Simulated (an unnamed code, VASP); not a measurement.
## LiMg: VASP beside the unnamed code

Aim: how closely do two programs agree when they are given the same cell, functional and k mesh? The cell is taken from a series of runs on this material, whose earlier steps may have relaxed, scaled, displaced or heated it; both programs get it as it stands.

Main program and level: unnamed code; plane waves, with VASP 6.6.1 beside it; PBEsol.

## (1) Starting point

It takes space group Pm-3m (No. 221, cubic). The conventional cell has a = 3.415 Å, b = 3.415 Å, c = 3.415 Å, α = 90.00°, β = 90.00°, γ = 90.00°. Nearest to Li lie 8 Mg at 2.96 Å. Mg has 8 Li at 2.96 Å nearest. Farther neighbours are not listed.

Structure file:

```xyz
2
Lattice="3.4153 0.0000 0.0000 0.0000 3.4153 0.0000 0.0000 0.0000 3.4153" Properties=species:S:1:pos:R:3 pbc="T T T"
Li    0.0000    0.0000    0.0000
Mg    1.7077    1.7077    1.7077
```

## (2) VASP: relaxation of cell and atoms, PBEsol

The relaxed volume is the usual yardstick between codes: in a stiff, nearly cubic crystal its relative difference is about their pressure difference at one cell divided by the bulk modulus.

Lines of VASP's logs that name or quote its potential files are left out.

The input, INCAR:

```
SYSTEM = LiMg
PREC = Accurate
ENCUT = 750
EDIFF = 1E-07
NELM = 120
ISMEAR = 0
SIGMA = 0.1
LREAL = .FALSE.
ALGO = Normal
GGA = PS
NBANDS = 8
LORBIT = 11
LWAVE = .FALSE.
LCHARG = .FALSE.
ISIF = 3
IBRION = 2
NSW = 80
EDIFFG = -0.005
LASPH = .TRUE.
GGA_COMPAT = .FALSE.
NELMIN = 4
KPAR = 2
```

The input, POSCAR:

```
LiMg
1.0
    3.4153260000      0.0000000000      0.0000000000
    0.0000000000      3.4153260000      0.0000000000
    0.0000000000      0.0000000000      3.4153260000
Li Mg
1 1
Direct
    0.0000000000      0.0000000000      0.0000000000
    0.5000000000      0.5000000000      0.5000000000
```

The input, KPOINTS:

```
Automatic mesh
0
Gamma
12 12 12
0 0 0
```

PAW data sets: Li_sv and Mg (PBE family, release 64).

Command:

```sh
mpirun -np 2 vasp_std
```

Numbers of over 12 decimals in the logs are rounded to 6 here.

Log:

```text
[banner, memory and clock lines left out]
running    2 mpi-ranks, on    1 nodes
 distrk:  each k-point on    1 cores,    2 groups
 distr:  one band on    1 cores,    1 groups

 POSCAR found type information on POSCAR LiMg
 POSCAR found :  2 types and       2 ions
|                                                                             |
|               ----> ADVICE to this user running VASP <----                  |
|                                                                             |
|     You enforced a specific xc type in the INCAR file but a different       |
|     [... a line on the potential file left out ...]
|     I HOPE YOU KNOW WHAT YOU ARE DOING!                                     |
|                                                                             |

 LDA part: xc-table for (Slater+PW92), standard interpolation
 POSCAR, INCAR and KPOINTS ok, starting setup
 FFT: planning ... GRIDC
 FFT: planning ... GRID_SOFT
 FFT: planning ... GRID
 WAVECAR not read
 entering main loop
       N       E                     dE             d eps       ncg     rms          rms(c)
DAV:   1     0.128157626440E+01    0.12816E+01   -0.16374E+03  1344   0.577E+02
DAV:   2    -0.364147965628E+01   -0.49231E+01   -0.47710E+01  1800   0.590E+01
DAV:   3    -0.386125550035E+01   -0.21978E+00   -0.21884E+00  1936   0.929E+00
DAV:   4    -0.386806977922E+01   -0.68143E-02   -0.67826E-02  1896   0.146E+00
DAV:   5    -0.386817517477E+01   -0.10540E-03   -0.10539E-03  1984   0.147E-01    0.938E-01
DAV:   6    -0.383471093294E+01    0.33464E-01   -0.11714E-02  1896   0.376E-01    0.586E-01
DAV:   7    -0.381181219755E+01    0.22899E-01   -0.34195E-02  1816   0.648E-01    0.376E-02
DAV:   8    -0.381183534539E+01   -0.23148E-04   -0.47993E-04  1504   0.160E-01    0.100E-02
DAV:   9    -0.381183662327E+01   -0.12779E-05   -0.79443E-06  2296   0.196E-02    0.379E-03
DAV:  10    -0.381183574225E+01    0.88102E-06   -0.43214E-07  1872   0.445E-03    0.490E-04
DAV:  11    -0.381183568312E+01    0.59125E-07   -0.49949E-08  1384   0.209E-03
   1 F= -.38118357E+01 E0= -.38100834E+01  d E =-.381184E+01
 curvature:   0.00 expect dE= 0.000E+00 dE for cont linesearch  0.000E+00
 trial: gam= 0.00000 g(F)=  0.000E+00 g(S)=  0.484E-04 ort = 0.000E+00 (trialstep = 0.100E+01)
 search vector abs. value=  0.484E-04
 bond charge predicted
       N       E                     dE             d eps       ncg     rms          rms(c)
DAV:   1    -0.381187656353E+01   -0.40821E-04   -0.30492E-04  1864   0.151E-01    0.318E-02
DAV:   2    -0.381187599227E+01    0.57126E-06   -0.49020E-05  1656   0.482E-02    0.226E-02
DAV:   3    -0.381187330038E+01    0.26919E-05   -0.13596E-05  2504   0.211E-02    0.112E-02
DAV:   4    -0.381187247960E+01    0.82078E-06   -0.83465E-07  2072   0.752E-03    0.483E-03
DAV:   5    -0.381187222529E+01    0.25431E-06   -0.38423E-07  1944   0.353E-03    0.885E-04
DAV:   6    -0.381187221089E+01    0.14401E-07   -0.34114E-08   800   0.174E-03
   2 F= -.38118722E+01 E0= -.38101225E+01  d E =-.365278E-04
 trial-energy change:   -0.000037  1 .order   -0.000037   -0.000048   -0.000025
 step:   2.0438(harm=  2.0438)  dis= 0.00000  next Energy=    -3.811885 (dE=-0.495E-04)
 bond charge predicted
       N       E                     dE             d eps       ncg     rms          rms(c)
DAV:   1    -0.381189017941E+01   -0.17954E-04   -0.33428E-04  1832   0.159E-01    0.333E-02
DAV:   2    -0.381188966596E+01    0.51345E-06   -0.54975E-05  1640   0.507E-02    0.238E-02
DAV:   3    -0.381188676701E+01    0.28990E-05   -0.15454E-05  2520   0.224E-02    0.121E-02
DAV:   4    -0.381188580118E+01    0.96583E-06   -0.91466E-07  2072   0.795E-03    0.514E-03
DAV:   5    -0.381188552406E+01    0.27711E-06   -0.43719E-07  2032   0.372E-03    0.103E-03
DAV:   6    -0.381188550516E+01    0.18901E-07   -0.35010E-08   776   0.166E-03
   3 F= -.38118855E+01 E0= -.38101383E+01  d E =-.498220E-04
 curvature:  -1.02 expect dE=-0.232E-08 dE for cont linesearch -0.232E-08
 trial: gam=-0.00680 g(F)=  0.143E-67 g(S)=  0.227E-08 ort = 0.331E-06 (trialstep = 0.121E+01)
 search vector abs. value=  0.100E-09
 reached required accuracy - stopping structural energy minimisation
```

Parts of OUTCAR (step 2):

```text
ion  position               nearest neighbor table
   1  0.000  0.000  0.000-   2 2.96   2 2.96   2 2.96   2 2.96   2 2.96   2 2.96   2 2.96   2 2.96

  LATTYP: Found a simple cubic cell.
 ALAT       =     3.4153260000

 Subroutine GETGRP returns: Found 48 space group operations
 (whereof 48 operations were pure point group operations)

The static configuration has the point symmetry O_h .

 Found     84 irreducible k-points:

   k-points           NKPTS =     84   k-points in BZ     NKDIM =     84   number of bands    NBANDS=      8

   dimension x,y,z NGX =    32 NGY =   32 NGZ =   32
   dimension x,y,z NGXF=    64 NGYF=   64 NGZF=   64

   ENCUT  =  750.0 eV  55.12 Ry    7.42 a.u.   7.63  7.63  7.63*2*pi/ulx,y,z

   NELECT =       5.0000    total number of electrons

 k-points in reciprocal lattice and weights: Automatic mesh
   0.00000000  0.00000000  0.00000000       0.001
   0.08333333  0.00000000  0.00000000       0.003
   0.16666667  0.00000000  0.00000000       0.003
   0.25000000  0.00000000  0.00000000       0.003
   0.33333333  0.00000000  0.00000000       0.003
   0.41666667  0.00000000  0.00000000       0.003
   0.50000000  0.00000000  0.00000000       0.002
   0.08333333  0.08333333  0.00000000       0.007
   0.16666667  0.08333333  0.00000000       0.014
[...]
0.50000000  0.50000000  0.41666667       0.003
   0.50000000  0.50000000  0.50000000       0.001

 average (electrostatic) potential at core
       1 -62.9406       2 -39.5237

 E-fermi :   1.8492

 k-point     1 :       0.0000    0.0000    0.0000
  band No.  band energies     occupation
      1     -43.5964      2.00000
      2      -3.7588      2.00000
      3       6.9677      0.00000
      4       6.9677      0.00000
      5       6.9677      0.00000
      6       7.7622      0.00000
      7       7.7622      0.00000
    ...

 k-point     2 :       0.0833    0.0000    0.0000
  band No.  band energies     occupation
      1     -43.5963      2.00000
      2      -3.6802      2.00000
      3       5.6764      0.00000
      4       7.0478      0.00000
      5       7.0478      0.00000
      6       7.8481      0.00000
      7       9.0821      0.00000
    ...

 k-point     3 :       0.1667    0.0000    0.0000
  band No.  band energies     occupation
      1     -43.5959      2.00000
      2      -3.4459      2.00000
      3       4.1515      0.00000
      4       7.2873      0.00000
      5       7.2873      0.00000
      6       8.1043      0.00000
      7      10.6039      0.00000
    ...

  Total       -0.0001770     -0.0001770     -0.0001770     -0.0000000     -0.0000000      0.0000000
  in kB       -0.0071448     -0.0071448     -0.0071448     -0.0000000     -0.0000000      0.0000000
  external PRESSURE =      -0.0071448 kB  Pullay stress =       0.0000000 kB

  energy-cutoff  :      750.00
  volume of cell :       39.69
      direct lattice vectors                 reciprocal lattice vectors
     3.410971280  0.000000000 -0.000000000     0.293171627  0.000000000  0.000000000
     0.000000000  3.410971280 -0.000000000     0.000000000  0.293171627  0.000000000
    -0.000000000  0.000000000  3.410971280     0.000000000  0.000000000  0.293171627

 POSITION                                       TOTAL-FORCE (eV/Angst)
 -----------------------------------------------------------------------------------
      0.00000      0.00000      0.00000         0.000000      0.000000     -0.000000
      1.70549      1.70549      1.70549        -0.000000      0.000000      0.000000
 -----------------------------------------------------------------------------------
    total drift:                               -0.000000      0.000000      0.000000

  FREE ENERGIE OF THE ION-ELECTRON SYSTEM (eV)
  ---------------------------------------------------
  free  energy   TOTEN  =        -3.8118855052 eV

  energy  without entropy=       -3.8083911803  energy(sigma->0) =       -3.81013834

 reached required accuracy - stopping structural energy minimisation

 total charge
# of ion       s       p       d       tot
------------------------------------------
    1        2.031   0.068   0.000   2.099
    2        0.216   0.122   0.006   0.344
--------------------------------------------------
tot          2.247   0.190   0.006   2.443

[... 3 further parts left out ...]
```

CONTCAR:

```
LiMg
   1.00000000000000
     3.4109712800010832    0.0000000000000000   -0.0000000000000000
     0.0000000000000000    3.4109712800010832   -0.0000000000000000
    -0.0000000000000000    0.0000000000000000    3.4109712800010832
  Li              Mg
     1     1
Direct
     0.0000000000000000    0.0000000000000000    0.0000000000000000
     0.5000000000000000    0.5000000000000000    0.5000000000000000
```

## (3) the unnamed code: relaxation of cell and atoms, PBEsol

The unnamed code runs on its default PAW (the set named soft_2) files.

The same cell, functional, mesh and smearing now go to the unnamed code, which takes its cutoff from its data sets.

The input, input.yaml:

```yaml
crystal:
  lattice:
    - [3.415326, 0.0, 0.0]
    - [0.0, 3.415326, 0.0]
    - [0.0, 0.0, 3.415326]
  atoms:
    - { symbol: Li, position: [0.0, 0.0, 0.0] }
    - { symbol: Mg, position: [0.5, 0.5, 0.5] }
kpoints:
  mp_grid: { grid: [12, 12, 12] }
hamiltonian:
  xc: pbesol
scf:
  occupations: { method: gaussian, width: 0.1 }
output:
  forces: true
  stress: true
  eigenvalues: true
  write_density: true
  write_potential: true
  elf: true
  volumetric_format: npy
relax:
  adjacent_minimum: "off"
  f_tol: 0.005
  max_steps: 80
  cell: { stress_tol: 0.05 }
```

Command:

```sh
dft run input.yaml --threads 4 --pin off --max-ram 7168MiB --backend cpu --events-out ev --progress --plain --runs-dir out
```

Log:

```text
Engine: dft, aarch64-unknown-linux-gnu
Pseudopotentials: kind: paw
Pseudopotential: Li, paw, valence charge 3, recommended cutoff 420 eV (normal), Li.paw
Pseudopotential: Mg, paw, valence charge 10, recommended cutoff 420 eV (normal), Mg.paw
Functional definition: PBEsol
  exchange = pbesol_x
  correlation = pbesol_c
Crystal: 2 atoms, lattice volume = 39.838 Å³
Basis set: ecut = 420 eV, 751 PW (Γ), exchange–correlation on 48×48×48 points (8 copies of the dense FFT grid, shifted against one another)
Bands: 11, of which v1, the nominal top of the filled ones, is band 7 counted from 1 (6 counted from 0)
Symmetry: 48 space group operations
Space group: Pm-3m (ITA 221), of the structure as read, at distance tolerance 3.4e-5 Å
k-points: 84 of 1728
Non-local potential: Li, projectors of the file, l = 0: 3, l = 1: 2, l = 2: 1
Non-local potential: Mg, projectors of the file, l = 0: 3, l = 1: 2, l = 2: 1
PAW form: soft (Blöchl's): semilocal exchange-correlation on the pseudo side does not see the compensation charge
PAW frozen core: Mg, regenerated for the run's functional, and the local potential with it (the file was generated under x = pbe(κ = 0.804, μ = 0.219515), c = pbe(β = 0.066725))
PAW one-centre angular grid: Li, 110 points (default); XC on 64 Gauss nodes
PAW one-centre angular grid: Mg, 110 points (default); XC on 64 Gauss nodes
Initial density: superposition of atomic densities (neutral atoms: chi_scale 0, normalization atom), corrected by the library's trained network
Initial wavefunctions: pseudopotential atomic-orbital guess
Functional: x = pbesol(κ = 0.804, μ = 0.123457), c = pbesol(β = 0.046)
SCF iter   1: F=—  HF=-2115.172975 eV  |F-HF|=—  |Δ(HF+E_count)|=         —  Δρ=1.73e-3  dr2=5.84e-4  ethr=1.77e-3  ⟨swp⟩=5.1  Hψ=5465  notcnv=0
preconditioner: auto → none  [insulator: Δε(μ)=0.115 eV  Ē_g=7.454 eV  σ=0.100 eV  W_gap=0.54  n_scr=6 (ndim 8)  ℏωp=10.2 eV  f_vac=0.000  D(μ)=0.70/eV (n_scr^D=0)  ε∞_Penn≈2.9]
SCF iter   2: F=—  HF=-2115.171731 eV  |F-HF|=—  |Δ(HF+E_count)|=   1.24e-3  Δρ=6.12e-4  dr2=7.95e-5  ethr=4.50e-6  ⟨swp⟩=2.9  Hψ=2210  notcnv=0
SCF iter   3: F=—  HF=-2115.171589 eV  |F-HF|=—  |Δ(HF+E_count)|=   1.42e-4  Δρ=9.06e-5  dr2=1.19e-6  ethr=6.11e-7  ⟨swp⟩=2.0  Hψ=1430  notcnv=0  defer=4
SCF iter   4: F=—  HF=-2115.171565 eV  |F-HF|=—  |Δ(HF+E_count)|=   2.36e-5  Δρ=8.79e-5  dr2=9.89e-7  ethr=9.18e-9  ⟨swp⟩=2.0  Hψ=1432  notcnv=0  defer=4
iter 5 did not close the SCF: its close was put off for the readings that it lacked (scf_convergence_deferred on its scf_iter line)
SCF iter   5: F=-2115.171564 eV  HF=-2115.171564 eV  |F-HF|=1.70e-8  |Δ(HF+E_count)|=   1.42e-6  Δρ=7.85e-6  dr2=7.40e-9  ethr=7.61e-9  ⟨swp⟩=2.0  Hψ=1394  notcnv=0  defer=4
SCF iter   6: F=-2115.171564 eV  HF=-2115.171564 eV  |F-HF|=1.25e-10  |Δ(HF+E_count)|=   1.11e-8  Δρ=5.90e-7  dr2=6.05e-11  ethr=5.69e-11  ⟨swp⟩=5.9  Hψ=4683  notcnv=0
SCF 1 converged in 6 iterations: F = -2115.171564 eV  dr2 = 6.05e-11
  greatest PAW one-centre occupation: 1.000 electrons in one spin orbital (limit 2), on the Mg atom at site 1 (counted from 0), in its partial waves of l = 0
relax step   1: F+E_penalty+E_count = -2115.17156382 eV  Δ(F+E_penalty+E_count) = +0.000e0 eV  max|allowed force component| = 1.473e-28 eV/Å  Δτ_max = 0.0000 Å  P = -0.030 GPa  Ω = 39.838 Å³  (6 SCF iters, dr2 threshold 1.00e-7 eV, accepted)
Initial density: handed on by an earlier stage of this run
Initial wavefunctions: pseudopotential atomic-orbital guess (no wavefunctions were taken with the density)
iter 1 solved again at ethr=1.79e-8 eV; its pass at ethr=3.10e-3 eV (dr2=2.33e-6 eV) is discarded
SCF iter   1: F=—  HF=-2115.171588 eV  |F-HF|=—  |Δ(HF+E_count)|=         —  Δρ=1.15e-6  dr2=1.82e-10  ethr=1.79e-8  ⟨swp⟩=3.6  Hψ=8136  notcnv=0
preconditioner: auto → none  [insulator: Δε(μ)=0.116 eV  Ē_g=7.453 eV  σ=0.100 eV  W_gap=0.55  n_scr=6 (ndim 8)  ℏωp=10.2 eV  f_vac=0.000  D(μ)=0.70/eV (n_scr^D=0)  ε∞_Penn≈2.9]
SCF iter   2: F=—  HF=-2115.171564 eV  |F-HF|=—  |Δ(HF+E_count)|=   2.46e-5  Δρ=3.66e-7  dr2=1.88e-11  ethr=1.00e-12  ⟨swp⟩=5.3  Hψ=5702  notcnv=0
SCF iter   3: F=-2115.171564 eV  HF=-2115.171564 eV  |F-HF|=1.23e-11  |Δ(HF+E_count)|=  1.46e-11  Δρ=2.05e-7  dr2=5.85e-12  ethr=1.00e-12  ⟨swp⟩=3.8  Hψ=3362  notcnv=0
SCF 2 converged in 3 iterations: F = -2115.171564 eV  dr2 = 5.85e-12
relax step   2: F+E_penalty+E_count = -2115.17156382 eV  Δ(F+E_penalty+E_count) = -4.502e-11 eV  max|allowed force component| = 1.388e-28 eV/Å  Δτ_max = 0.0000 Å  P = -0.030 GPa  Ω = 39.838 Å³  stress off target by 2.96e-2 GPa  SCF on the basis re-selected at this cell (its energy is not comparable with the rows above)  (3 SCF iters)
basis re-selected at this cell: Δ(F+E_penalty+E_count) = -4.502e-11 eV, ΔP = -0.000 GPa vs the last step (what re-selecting the basis moved, of the pressure what is left beyond the Pulay correction that the steps carried, after the strain that the cell walked since its last selection, with what the two solves' SCF thresholds leave and, on support functions, any second-order correction that the steps lacked; it is no  [...]
SCF converged after 3 iterations
Free energy (F): -2115.171564 eV
Harris-Foulkes:  -2115.171564 eV  (|F-HF|=1.23e-11)
Internal energy: -2115.168056 eV  (E = F + TS)
E sigma→0 (E₀):  -2115.169810 eV
Entropy (-TS):   -0.003508 eV (-1.754 meV/atom)
Fermi energy:    3.773258 eV
--- Per-component energies (eV) ---
  E_band       = -454.198160
  E_kinetic    = 96.443043
  E_local      = -1839.080295  (includes V_loc(G=0)·N_el)
  E_nonlocal   = 63.296553
  E_hartree    = 656.713496
  E_xc         = -38.247818
  E_vxc        = -49.582147  (∫ρ·V_xc dr)
  E_paw        = -300.958518  (= ΣΔE_a)
  E_vpaw       = -38.702287  (= ΣTr[D̂ρ^β])
  E_aug_tail   = 0.000016  (compensation charges beyond the density's cutoff)
  E_ewald      = -753.393395
  E_core_change = 0.058862  (= ΣΔE_core)
  E_smearing   = -0.003508  (= −TS)
  E_closure    = 0.000000  (closes the sum)
  Σ components = -2115.171564   (vs F -2115.171564, Δ=0.00e0)
--- Forces (eV/Å), atoms counted from 1 ---
  atom   1  Li     0.00000000     0.00000000    -0.00000000
  atom   2  Mg     0.00000000     0.00000000    -0.00000000
  max |Σ_I F_I| component: 2.78e-28 eV/Å
--- Stress (GPa, compression-positive) ---
       -0.029587      -0.000000       0.000000
       -0.000000      -0.029587      -0.000000
        0.000000       0.000000      -0.029587
  P = ⅓ Tr σ = -0.0296 GPa (-0.296 kbar)
--- Band table (eV; the first three rows and the last of 84) ---
  k-point 0: bands = [... 3 lower, -38.6722, -38.6722, -1.8245, 8.8749, 8.8749, 8.8749, 9.6809, 9.6809]
  k-point 1: bands = [... 3 lower, -38.6722, -38.6722, -1.7461, 7.5904, 8.9549, 8.9549, 9.7665, 10.9926]
  k-point 2: bands = [... 3 lower, -38.6721, -38.6721, -1.5122, 6.0688, 9.1945, 9.1945, 10.0220, 12.5051]
  k-point 83: bands = [... 3 lower, -38.6785, -38.6785, 6.0771, 6.0771, 6.0771, 6.3919, 6.3919, 6.3919]
--- Relaxed structure (1 steps of the walk, 1 accepted, 1 SCFs on fresh bases) ---
  F+E_penalty+E_count = -2115.17156382 eV   max|allowed force component| = 1.388e-28 eV/Å   (the final SCF, on the basis selected at the relaxed cell)
  cell:  # Å, volume = 39.8379 Å³
    - [3.415326, 0.0, 0.0]
    - [0.0, 3.415326, 0.0]
    - [0.0, 0.0, 3.415326]
  atoms:
    - { symbol: Li, position: [0.0, 0.0, 0.0] }
    - { symbol: Mg, position: [0.500000, 0.500000, 0.500000] }
```

The job ended after 1.3 s (4 threads of Arm Neoverse V2, shared host; peak memory 0.32 GiB).

In the SCF lines HF is the Harris–Foulkes energy and dr2 the Hartree energy of the density residual, in eV; the loop may stop once dr2 is under the threshold and the program's other checks hold. Hψ counts applications of the Hamiltonian.

## (4) Comparison

Known differences besides the potentials themselves: the data sets hold 13 valence electrons in the unnamed code (on its default PAW (the set named soft_2) files) and 5 in VASP; the cutoff is 420 eV in the unnamed code and 750 eV in VASP; the unnamed code makes its cores anew for this functional, VASP keeps those of its PBE data sets; the unnamed code adds a Pulay correction to the stress that steers its cell, VASP none. Total energies have different zeros and are not compared.

Compared:

| quantity | unnamed code | VASP | difference |
| --- | --- | --- | --- |
| volume (Å³) | 39.84 | 39.69 | +0.38 % |
| edge a after relaxation, in the typed setting (Å) | 3.415 | 3.411 | +0.13 % |

(Part 1 of 2 ends here.)

[Lines on the potential files, build, host, timing and source positions are cut from VASP's logs without a mark.]

[Logs are printed without paths, hosts, clocks, repeated set-up lines and the standing remarks that a program may print on its own settings, such as how far it seeks lower states.]

[Hosts, paths, dates, database ids (printed as entryN), source tags and the programs' standing remarks are cut or masked in the printed files.]

[VASP runs that did not converge can be left out without a line of their own.]
